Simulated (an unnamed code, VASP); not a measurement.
# GaN: VASP beside the unnamed code

One calculation is typed for both programs; each brings its own data sets. How far apart do they land? The cell is taken from a series of runs on this material, whose earlier steps may have relaxed, scaled, displaced or heated it; both programs get it as it stands.

Main program and level: unnamed code; plane waves, with VASP 6.6.1 beside it; PBE0.

**1. Starting point**

Symmetry: P6_3mc, No. 186, hexagonal system. Conventional cell: a = 3.190 Å, b = 3.190 Å, c = 5.189 Å, α = 90.00°, β = 90.00°, γ = 120.00°. Nearest to Ga lie 4 N at 1.95 Å. Nearest to N lie 4 Ga at 1.95 Å. Farther neighbours and most contacts between anions are not listed.

As a file:

```cif
data_structure
_symmetry_space_group_name_H-M 'P6_3mc'
_symmetry_Int_Tables_number 186
_cell_length_a 3.1900
_cell_length_b 3.1900
_cell_length_c 5.1890
_cell_angle_alpha 90.000
_cell_angle_beta 90.000
_cell_angle_gamma 120.000
_cell_volume 45.73
loop_
_atom_site_label
_atom_site_type_symbol
_atom_site_symmetry_multiplicity
_atom_site_Wyckoff_symbol
_atom_site_fract_x
_atom_site_fract_y
_atom_site_fract_z
_atom_site_occupancy
Ga1 Ga 2 b 0.66667 0.33333 0.00000 1
N1 N 2 b 0.66667 0.33333 0.37500 1
```

**2. The unnamed code: G0W0 gap, PBE0**

The unnamed code runs on its PAW soft_1 files.

Quasiparticle shifts depend on high empty states and on the cores, so they are the hardest test of two PAW sets.

The input, input.yaml:

```yaml
crystal:
  lattice:
    - [3.19, 0.0, 0.0]
    - [-1.595, 2.7626210381, 0.0]
    - [0.0, 0.0, 5.189]
  atoms:
    - { symbol: Ga, position: [0.6666666667, 0.3333333333, 0.0] }
    - { symbol: Ga, position: [0.3333333333, 0.6666666667, 0.5] }
    - { symbol: "N", position: [0.6666666667, 0.3333333333, 0.375] }
    - { symbol: "N", position: [0.3333333333, 0.6666666667, 0.875] }
kpoints:
  mp_grid: { grid: [6, 6, 4] }
hamiltonian:
  xc: pbe0
  pseudopotentials: { kind: paw, paw: { folder: soft_1 } }
scf:
  occupations: { method: fixed }
gw:
  n_empty_bands: 103
  ecut_chi: 100
  qp_bands: [v2, c2]
  qp_kpoints: band_edges
  screening: { model: contour_deformation }
```

Run with:

```sh
> dft run input.yaml --threads 3 --pin off --max-ram 92160MiB --backend cuda --events-out ev --progress --plain --runs-dir out --devices 1 --max-vram 13GiB
```

Numbers of over 12 decimals in the logs are rounded to 6 here.

Log:

```text
GPUs: using 1 of 1 available (devices: 1).
Engine: dft, x86_64-unknown-linux-gnu
Pseudopotentials: kind: paw
Pseudopotential: Ga, paw, valence charge 13, recommended cutoff 420 eV (normal), soft_1/Ga.paw
Pseudopotential: N, paw, valence charge 5, recommended cutoff 420 eV (normal), soft_1/N.paw
Functional definition: PBE0
  parameter a = 0.25
  parameter kappa = 0.804
  parameter beta = 0.066725
  exchange = (1 - a)*pbe_x(kappa = kappa, mu = beta*pi^2/3) + a*exact_x
  correlation = pbe_c(beta = beta)
davidson cushion auto → on  (no smearing: the cushion is to keep the highest requested band from converging to the state above it; pin scf.eigensolver.cushion to override)
device memory: the entry about to start is reckoned to put 0.6 GiB on a device that reports 65.4 GiB free (of which the cap on the GPU budget leaves the run 13.0 GiB)
GPU FFT provider: cuFFT
GPU libraries: cuBLAS 13.8.2, cuFFT 12.4.0, cuSOLVER 12.3.4
Crystal: 4 atoms, lattice volume = 45.729 Å³
Basis set: ecut = 420 eV, 917 PW (Γ)
Bands: 22, of which v1, the nominal top of the filled ones, is band 18 counted from 1 (17 counted from 0)
Symmetry: 12 space group operations
Space group: P63mc (ITA 186), of the structure as read, at distance tolerance 3.6e-5 Å
k-points: 21 of 144 (time reversal used)
Non-local potential: Ga, projectors of the file, l = 0: 2, l = 1: 2, l = 2: 3, l = 3: 1
Non-local potential: N, projectors of the file, l = 0: 2, l = 1: 2, l = 2: 1
PAW form: soft (Blöchl's): semilocal exchange-correlation on the pseudo side does not see the compensation charge
PAW frozen core: Ga, regenerated for the run's functional, and the local potential with it (the file was generated under x = pbe(κ = 0.804, μ = 0.219515), c = pbe(β = 0.066725))
PAW frozen core: N, regenerated for the run's functional, and the local potential with it (the file was generated under x = pbe(κ = 0.804, μ = 0.219515), c = pbe(β = 0.066725))
PAW one-centre angular grid: Ga, 590 points (default); XC on 64 Gauss nodes
PAW one-centre angular grid: N, 110 points (default); XC on 64 Gauss nodes
Initial density: superposition of atomic densities (chi_scale 0.1, normalization cell, long waves kept (reshape's long-wave potential 0.00 eV rms))
Initial wavefunctions: pseudopotential atomic-orbital guess
GPU buffer pool allocated for 20736 grid points (all kernels)
GPU transforms: local potential and band sums: pruned to the plane-wave sphere, on 24×24×36
Functional: x = pbe(κ = 0.804, μ = 0.219515), c = pbe(β = 0.066725), warm-up for x = 0.75 pbe(κ = 0.804, μ = 0.219515) + 0.25 exact, c = pbe(β = 0.066725)
SCF iter   1: F=—  HF=-8337.139112 eV  |F-HF|=—  |Δ(HF+E_count)|=         —  Δρ=1.13e-1  dr2=5.14e0  ethr=1.00e-1  ⟨swp⟩=4.1  Hψ=1368  notcnv=0
preconditioner: auto → none  [insulator: Δε(μ)=2.710 eV  Ē_g=16.868 eV  n_scr=22 (ndim 8)  ℏωp=32.9 eV  f_vac=0.000]
SCF iter   2: F=—  HF=-8336.084444 eV  |F-HF|=—  |Δ(HF+E_count)|=    1.05e0  Δρ=6.23e-2  dr2=1.09e0  ethr=1.43e-2  ⟨swp⟩=3.4  Hψ=1233  notcnv=0
iter 3 solved again at ethr=2.60e-4 eV; its pass at ethr=3.02e-3 eV (dr2=9.37e-2 eV) is discarded
SCF iter   3: F=—  HF=-8335.835161 eV  |F-HF|=—  |Δ(HF+E_count)|=   2.49e-1  Δρ=2.10e-2  dr2=9.50e-2  ethr=2.60e-4  ⟨swp⟩=2.8  Hψ=2227  notcnv=0
SCF iter   4: F=—  HF=-8335.830448 eV  |F-HF|=—  |Δ(HF+E_count)|=   4.71e-3  Δρ=6.13e-3  dr2=7.91e-3  ethr=2.60e-4  ⟨swp⟩=2.0  Hψ=1029  notcnv=0
SCF iter   5: F=-8335.826757 eV  HF=-8335.826793 eV  |F-HF|=3.52e-5  |Δ(HF+E_count)|=   3.66e-3  Δρ=9.15e-4  dr2=1.71e-4  ethr=2.20e-5  ⟨swp⟩=3.0  Hψ=1356  notcnv=0
SCF 1 stopped early in 5 iterations: F = -8335.826757 eV  dr2 = 1.71e-4
  greatest PAW one-centre occupation: 0.995 electrons in one spin orbital (limit 2), on the Ga atom at site 1 (counted from 0), in its partial waves of l = 2
device memory: the entry about to start is reckoned to put 1.2 GiB on a device that reports 65.8 GiB free (of which the cap on the GPU budget leaves the run 13.0 GiB)
GPU FFT provider: cuFFT
GPU libraries: cuBLAS 13.8.2, cuFFT 12.4.0, cuSOLVER 12.3.4
Initial density: handed on by an earlier stage of this run
Initial wavefunctions: those handed on with the density
GPU buffer pool allocated for 20736 grid points (all kernels)
GPU transforms: local potential and band sums: pruned to the plane-wave sphere, on 24×24×36
Functional: x = 0.75 pbe(κ = 0.804, μ = 0.219515) + 0.25 exact, c = pbe(β = 0.066725)
[...]
Exchange-term sweep: 11 of 21 (spin, k) points
Exchange-term sweep: 12 of 21 (spin, k) points
Exchange-term sweep: 13 of 21 (spin, k) points
Exchange-term sweep: 14 of 21 (spin, k) points
Exchange-term sweep: 15 of 21 (spin, k) points
Exchange-term sweep: 16 of 21 (spin, k) points
Exchange-term sweep: 17 of 21 (spin, k) points
Exchange-term sweep: 18 of 21 (spin, k) points
Exchange-term sweep: 19 of 21 (spin, k) points
Exchange-term sweep: 20 of 21 (spin, k) points
Exchange-term sweep: 21 of 21 (spin, k) points
G₀W₀ screening: q 1/21
[... further progress lines ...]
hybrid SCF converged: 2 outer / 8 inner (+5 warm-up), last move |dexx| = 1.86e-6 eV, tail = 1.45e-7 eV
Stability not checked: this state was not tested for a lower state beside it, because the functional holds exact exchange (a hybrid, or Hartree-Fock), whose exchange loop this test does not read (fock_operator; see scf.lower_state_search)
Free energy (F): -8337.025830 eV
Frozen-core exchange: fock
Harris-Foulkes:  -8337.025830 eV  (|F-HF|=9.85e-9)
Internal energy: -8337.025830 eV  (E = F + TS)
E sigma→0 (E₀):  -8337.025830 eV
Fermi energy:    8.473848 eV
--- Per-component energies (eV) ---
  E_band       = -107.836695
  E_kinetic    = 480.485087
  E_local      = -2840.480293  (includes V_loc(G=0)·N_el)
  E_nonlocal   = -108.622340
  E_hartree    = 1804.101052
  E_xc         = -188.380443
  E_vxc        = -201.807677  (∫ρ·V_xc dr)
  E_exx        = -138.972192  (= α·E_x^exact, valence–valence)
  E_paw        = -4172.729486  (= ΣΔE_a)
  E_vpaw       = -767.677861  (= ΣTr[D̂ρ^β])
  E_aug_tail   = 0.001498  (compensation charges beyond the density's cutoff)
  E_ewald      = -3172.508547
  E_core_change = 0.079834  (= ΣΔE_core)
  E_smearing   = -0.000000  (= −TS)
  E_closure    = -0.000000  (closes the sum)
  Σ components = -8337.025830   (vs F -8337.025830, Δ=0.00e0)
--- Band table (eV; the first three rows and the last of 21) ---
  k-point 0: bands = [... 14 lower, 7.3329, 8.4161, 8.4738, 8.4738, 12.3134, 14.8693]
  k-point 1: bands = [... 14 lower, 7.4914, 7.4914, 8.2968, 8.2968, 13.5373, 14.9818]
  k-point 2: bands = [... 14 lower, 7.8850, 7.8850, 7.8850, 7.8850, 14.8364, 14.8364]
  k-point 20: bands = [... 14 lower, 3.9414, 3.9414, 6.8622, 6.8622, 17.0961, 17.0961]
  guard bands above this table: 2 of the run's 22 bands. The solve was not asked for them (output.publish_guard_bands: true or output.eigenvalues: true publishes all)
--- G₀W₀: contour deformation, 6 samples at zero and on the imaginary axis and 2 off it, 144 q-points, 103 empty bands' worth ---
  eigenvalues of the whole cell's RPA ε∞ on this k-mesh (on a slab, of 1 + 4πα/V) = 4.2360, 4.2360, 4.2579; static W/v taken at q = 0 is 0.235730
  bands read: the sum over 121 bands ends inside a degenerate multiplet in 9 slots, whose members it reads at an even weight; the widest, k=2: bands 121 to 124 (counted from 1) at 1/4 each
  gw.qp_kpoints: band_edges: 15 of 21 stored k-points solved, in 1 pass; an edge of the gap read off the rows below is read off those points alone
    valence top: of the k-points left out ik 12 came nearest to being solved in a further pass, in band 18 (counted from 1, as in the quasiparticle table): it holds the edge there only if its correction is more favourable than any solved in that band by at least 1.000 eV; those differ by 0.200 eV
    conduction bottom: of the k-points left out ik 13 came nearest to being solved in a further pass, in band 19 (counted from 1, as in the quasiparticle table): it holds the edge there only if its correction is more favourable than any solved in that band by at least 2.867 eV; those differ by 0.425 eV
    ik  band        ε_KS         Σx   Σc(E_QP)       V_xc       Z   E_QP_lin       E_QP  E_QP is
     0    17      8.4738   -23.6186     2.8695   -21.1227  0.8137     8.8466     8.8475  root
     0    18      8.4738   -23.6186     2.8695   -21.1227  0.8137     8.8466     8.8475  root
     0    19     12.3134   -10.8952    -3.4500   -14.6494  0.8434    12.6180    12.6175  root
     0    20     14.8693    -9.6988    -4.0179   -14.0027  0.8472    15.1558    15.1553  root
     1    17      8.2968   -23.4901     2.8992   -20.9541  0.8133     8.6591     8.6600  root
     1    18      8.2968   -23.4901     2.8992   -20.9541  0.8133     8.6591     8.6600  root
     1    19     13.5373   -11.3421    -3.4665   -15.1564  0.8368    13.8857    13.8851  root
     1    20     14.9818    -9.6797    -4.0306   -14.0051  0.8449    15.2770    15.2765  root
     2    17      7.8850   -23.1722     2.9594   -20.5508  0.8124     8.2223     8.2230  root
     2    18      7.8850   -23.1722     2.9594   -20.5508  0.8124     8.2223     8.2230  root
     2    19     14.8364   -10.2990    -3.9085   -14.5418  0.8370    15.1714    15.1707  root
     2    20     14.8364   -10.2990    -3.9085   -14.5418  0.8370    15.1714    15.1707  root
     3    17      8.1008   -23.1931     2.8762   -20.6682  0.8134     8.4513     8.4521  root
     3    18      8.2139   -23.3906     2.9080   -20.8430  0.8131     8.5734     8.5743  root
     3    19     13.8967   -11.2025    -3.5360   -15.0917  0.8357    14.2505    14.2499  root
     3    20     16.2373    -9.9107    -4.1741   -14.4279  0.8395    16.5812    16.5805  root
     4    17      7.6974   -22.9276     2.9402   -20.3074  0.8125     8.0167     8.0173  root
     4    18      7.9830   -23.2032     2.9371   -20.6096  0.8127     8.3257     8.3265  root
     4    19     14.5285   -10.7908    -3.6968   -14.8290  0.8341    14.8707    14.8700  root
     4    20     16.3180    -9.8834    -4.2065   -14.4381  0.8363    16.6670    16.6663  root
     5    17      7.4599   -22.7861     3.0025   -20.0920  0.8115     7.7677     7.7683  root
     5    18      7.4599   -22.7861     3.0025   -20.0920  0.8115     7.7677     7.7683  root
     5    19     15.7936   -10.1138    -4.0501   -14.4984  0.8309    16.1288    16.1281  root
     5    20     15.7936   -10.1138    -4.0501   -14.4984  0.8309    16.1288    16.1281  root
[...]
18    17      5.2144   -21.2691     3.2557   -18.1998  0.8031     5.4006     5.4010  root
    18    18      5.5323   -21.5763     3.2529   -18.4966  0.8050     5.7053     5.7056  root
    18    19     15.4817    -6.8893    -3.8542   -10.6714  0.8554    15.4096    15.4095  root
    18    20     18.8257   -10.8477    -4.7576   -16.1606  0.8139    19.3836    19.3809  root
    20    17      6.8622   -22.1598     3.0616   -19.3942  0.8093     7.1576     7.1582  root
    20    18      6.8622   -22.1598     3.0616   -19.3942  0.8093     7.1576     7.1582  root
    20    19     17.0961    -8.9598    -4.2683   -13.4477  0.8444    17.3160    17.3156  root
    20    20     17.0961    -8.9598    -4.2683   -13.4477  0.8444    17.3160    17.3156  root
```

Elapsed: 40 s, on 1 × NVIDIA H100 80GB HBM3 (shared by up to 6 runs) with 3 threads of AMD EPYC 7R13 (Zen 3), shared host; peak memory 1.6 GiB.

The column dr2 measures how far the density is from self-consistency, as an energy; F and HF (Harris–Foulkes) agree once it is small.

(Part 1 of 2 ends here.)

[Lines on the potential files, build, host, timing and source positions are cut from VASP's logs without a mark.]

[Logs are printed without paths, hosts, clocks, repeated set-up lines and the standing remarks that a program may print on its own settings, such as how far it seeks lower states.]

[Hosts, paths, dates, database ids (printed as entryN), source tags and the programs' standing remarks are cut or masked in the printed files.]

[VASP runs that did not converge can be left out without a line of their own.]
